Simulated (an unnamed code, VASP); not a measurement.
# Cross-check of CuI between VASP and the unnamed code, part 2 of 2

Wanted: the spread between two codes on one cell, functional and k mesh. The cell is taken from a series of VASP runs on this material, whose earlier steps may have relaxed, scaled or displaced it; both programs get it as it stands.

VASP 6.6.1 and the unnamed code.

So far: The structure; the unnamed code: relaxation of cell and atoms, LDA, DFT+U; VASP: relaxation of cell and atoms, LDA, DFT+U.

## (4) Differences

Known differences besides the potentials themselves: U acts on the PAW sphere in VASP and on atomic orbitals in the unnamed code, so only states and trends compare; the two LDA forms differ slightly; both relaxations stop at a tolerance, which leaves soft axes loose, and VASP keeps its plane-wave basis; the data sets hold 36 valence electrons in the unnamed code (default PAW (the set named soft_2) files) and 18 in VASP; the cutoff is 420 eV in the unnamed code and 450 eV in VASP; VASP's log shows a relativistic correction to its local exchange, the unnamed code's none; the unnamed code adds a Pulay correction to the stress that steers its cell, VASP none. Total energies have different zeros and are not compared.

Both answers:

| quantity | unnamed code | VASP | difference |
| --- | --- | --- | --- |
| volume (Å³) | 51.60 | 50.57 | +2.04 % |
| edge a after relaxation, in the typed setting (Å) | 4.179 | 4.151 | +0.67 % |

The walks stopped with 0.00 GPa left in the unnamed code and 0.01 GPa in VASP; each walk ends within a tolerance, so the volume difference is uncertain by about these residues over the bulk modulus, most in soft cells.

## (5) VASP: relaxation of cell and atoms, HSE06

The relaxed volume is the usual yardstick between codes: its relative difference is about their pressure difference at one cell divided by the bulk modulus. The cell compared in this pair holds 56.14 Å³, against 50.69 Å³ for the pair before.

The run reads the wave functions of an earlier VASP run, which isn't shown here.

Input file INCAR:

```
SYSTEM = CuI
PREC = Accurate
ENCUT = 450
EDIFF = 1E-07
NELM = 100
ISMEAR = 0
SIGMA = 0.03
LREAL = .FALSE.
ALGO = Normal
LHFCALC = .TRUE.
AEXX = 0.25
GGA = PE
HFSCREEN = 0.2
LASPH = .TRUE.
NBANDS = 15
PRECFOCK = Fast
LORBIT = 11
LWAVE = .FALSE.
LCHARG = .FALSE.
KPAR = 4
IBRION = 2
NSW = 50
ISIF = 3
EDIFFG = -0.002
```

Input file POSCAR:

```
CuI
1.0
    0.0000000000      3.0390320412      3.0390320412
    3.0390320412      0.0000000000      3.0390320412
    3.0390320412      3.0390320412      0.0000000000
I Cu
1 1
Direct
    0.0000000000      0.0000000000      0.0000000000
    0.7500000000      0.7500000000      0.7500000000
```

Input file KPOINTS:

```
Automatic mesh
0
Gamma
6 6 6
0 0 0
```

PAW data sets: I and Cu (PBE family, release 64).

Launch:

```
$ mpirun -np 4 vasp_std
```

Numbers of over 12 decimals in the logs are rounded to 6 here.

The log of the run:

```text
[banner, memory and clock lines left out]
running    4 mpi-ranks, on    1 nodes
[...]
LDA part: xc-table for (Slater+PW92), standard interpolation
 found WAVECAR, reading the header
 POSCAR, INCAR and KPOINTS ok, starting setup
[...]
reading WAVECAR
 the WAVECAR file was read successfully
 initial charge from wavefunction
 entering main loop
       N       E                     dE             d eps       ncg     rms          rms(c)
DAV:   1    -0.656873351089E+01   -0.65687E+01   -0.99929E-01   663   0.369E+01    0.314E+00
DAV:   2    -0.646198750106E+01    0.10675E+00   -0.80145E-01   585   0.339E+01    0.294E+00
DAV:   3    -0.647651911880E+01   -0.14532E-01   -0.45393E-02   733   0.223E+00    0.198E+00
DAV:   4    -0.647502048283E+01    0.14986E-02   -0.88473E-03   607   0.348E+00    0.121E+00
[...]
DAV:  13    -0.647497393948E+01   -0.21479E-06   -0.77177E-08   466   0.197E-03    0.107E-02
DAV:  14    -0.647497408019E+01   -0.14072E-06   -0.48072E-08   429   0.179E-03    0.617E-03
DAV:  15    -0.647497415018E+01   -0.69983E-07   -0.25406E-08   401   0.171E-03
   1 F= -.64749742E+01 E0= -.64749742E+01  d E =-.647497E+01
[...]
N       E                     dE             d eps       ncg     rms          rms(c)
DAV:   1    -0.647503717745E+01   -0.63097E-04   -0.11939E-03   480   0.893E-01    0.585E-02
DAV:   2    -0.647498214898E+01    0.55028E-04   -0.19025E-04   529   0.557E-01    0.132E-02
DAV:   3    -0.647498032861E+01    0.18204E-05   -0.76773E-06   634   0.338E-02    0.791E-03
DAV:   4    -0.647497842968E+01    0.18989E-05   -0.47574E-06   624   0.682E-02    0.556E-03
DAV:   5    -0.647497810369E+01    0.32600E-06   -0.14043E-06   755   0.164E-02    0.522E-03
DAV:   6    -0.647497797570E+01    0.12798E-06   -0.44121E-08   261   0.553E-03    0.331E-03
DAV:   7    -0.647497793494E+01    0.40757E-07   -0.42021E-08   247   0.348E-03
   2 F= -.64749779E+01 E0= -.64749779E+01  d E =-.378477E-05
 trial-energy change:   -0.000004  1 .order   -0.000002   -0.000004    0.000000
 step:   0.9863(harm=  0.9568)  dis= 0.00000  next Energy=    -6.474978 (dE=-0.379E-05)
 reached required accuracy - stopping structural energy minimisation
```

Hardware: 4 MPI ranks of AMD EPYC 9R14 (Zen 4), shared host.

From OUTCAR (step 5):

```text
  Total       -0.0003525     -0.0003525     -0.0003525      0.0000000      0.0000000      0.0000000
  in kB       -0.0100539     -0.0100539     -0.0100539      0.0000000      0.0000000      0.0000000
  external PRESSURE =      -0.0100539 kB  Pullay stress =       0.0000000 kB

 POSITION                                       TOTAL-FORCE (eV/Angst)
 -----------------------------------------------------------------------------------
      3.03960      6.07921      3.03960         0.000000      0.000000      0.000000
      4.55941      4.55941      4.55941        -0.000000     -0.000000     -0.000000
 -----------------------------------------------------------------------------------
    total drift:                               -0.000006     -0.000004     -0.000003

  FREE ENERGIE OF THE ION-ELECTRON SYSTEM (eV)
  ---------------------------------------------------
  free  energy   TOTEN  =        -6.4749779349 eV

  energy  without entropy=       -6.4749779349  energy(sigma->0) =       -6.47497793

[... 1 part as in an earlier step ...]

[... 3 further parts left out ...]
[key lines of the parts left out:]
E-fermi :   3.5744
```

## (6) the unnamed code: relaxation of cell and atoms, HSE06

The same cell, functional, mesh and smearing now go to the unnamed code, which takes its cutoff from its data sets.

The cell is taken from a series of VASP runs on this material, whose earlier steps may have relaxed, scaled or displaced it; both programs get it as it stands.

Input file input.yaml:

```yaml
crystal:
  lattice:
    - [0.0, 3.0390320412, 3.0390320412]
    - [3.0390320412, 0.0, 3.0390320412]
    - [3.0390320412, 3.0390320412, 0.0]
  atoms:
    - { symbol: I, position: [0.0, 0.0, 0.0] }
    - { symbol: Cu, position: [0.75, 0.75, 0.75] }
hamiltonian:
  xc: { exchange: pbe, correlation: pbe, exx: { coeff: 0.25, omega: 0.2 } }
  pseudopotentials: { kind: paw }
kpoints:
  mp_grid: { grid: [6, 6, 6] }
scf:
  occupations: { method: gaussian, width: 0.03 }
relax:
  f_tol: 0.01
  max_steps: 60
  cell: { stress_tol: 0.05 }
output:
  forces: true
  stress: true
```

Launch:

```
$ dft run input.yaml --threads 4 --pin off --max-ram 9216MiB --backend cpu --events-out ev --progress --plain --runs-dir out
```

The log of the run:

```text
[...]
Crystal: 2 atoms, lattice volume = 56.135 Å³
Basis set: ecut = 420 eV, 1067 PW (Γ), exchange–correlation on 60×60×60 points (8 copies of the dense FFT grid, shifted against one another)
Bands: 22, of which v1, the nominal top of the filled ones, is band 18 counted from 1 (17 counted from 0)
Symmetry: 24 space group operations
[...]
k-points: 16 of 216 (time reversal used)
[...]
guard bands above this table: 2 of the run's 22 bands. The solve was not asked for them (output.publish_guard_bands: true or output.eigenvalues: true publishes all)
--- Relaxed structure (2 steps of the walk, 2 accepted, 1 SCFs on fresh bases) ---
[...]
cell:  # Å, volume = 56.5356 Å³
    - [0, 3.046239, 3.046239]
    - [3.046239, 0, 3.046239]
    - [3.046239, 3.046239, 0]
  atoms:
    - { symbol: I, position: [0, 0, 0] }
    - { symbol: Cu, position: [0.750000, 0.750000, 0.750000] }
[key lines of the parts left out:]
Free energy (F): -14142.455220 eV
Fermi energy:    8.257785 eV
P = ⅓ Tr σ = 0.0288 GPa (0.288 kbar)
```

Elapsed: 50 s, on 4 threads of Arm Neoverse V1, shared host; peak memory 1.9 GiB.

## (7) Side by side

What differs besides the data sets and the points named for the pairs above, as far as they apply: exact exchange at q = 0 is treated differently, which shows on coarse meshes; VASP keeps PBE cores, the unnamed code makes them for the functional; VASP takes a coarser grid for exact exchange (PRECFOCK = Fast). Total energies have different zeros and are not compared.

Compared:

```csv
quantity,unnamed code,VASP,difference
volume (Å³),56.54,56.17,+0.66 %
"edge a after relaxation, in the typed setting (Å)",4.308,4.299,+0.22 %
```

The walks stopped with 0.03 GPa left in the unnamed code and 0.00 GPa in VASP; each walk ends within a tolerance, so the volume difference is uncertain by about these residues over the bulk modulus, most in soft cells.

## (8) Results

```
difference in volume (relaxation of cell and atoms, LDA, DFT+U) : 2.0 %
difference in volume (relaxation of cell and atoms, HSE06)      : 0.66 %
```

**Reading.** The difference in volume is 2.0 % (relaxation of cell and atoms, LDA, DFT+U). How closely two codes agree says nothing of how well the functional describes the real material.

[Lines on the potential files, build, host, timing and source positions are cut from VASP's logs without a mark.]

[Logs are printed without paths, hosts, clocks, repeated set-up lines and the standing remarks that a program may print on its own settings, such as how far it seeks lower states.]

[Hosts, paths, dates, database ids (printed as entryN), source tags and the programs' standing remarks are cut or masked in the printed files.]
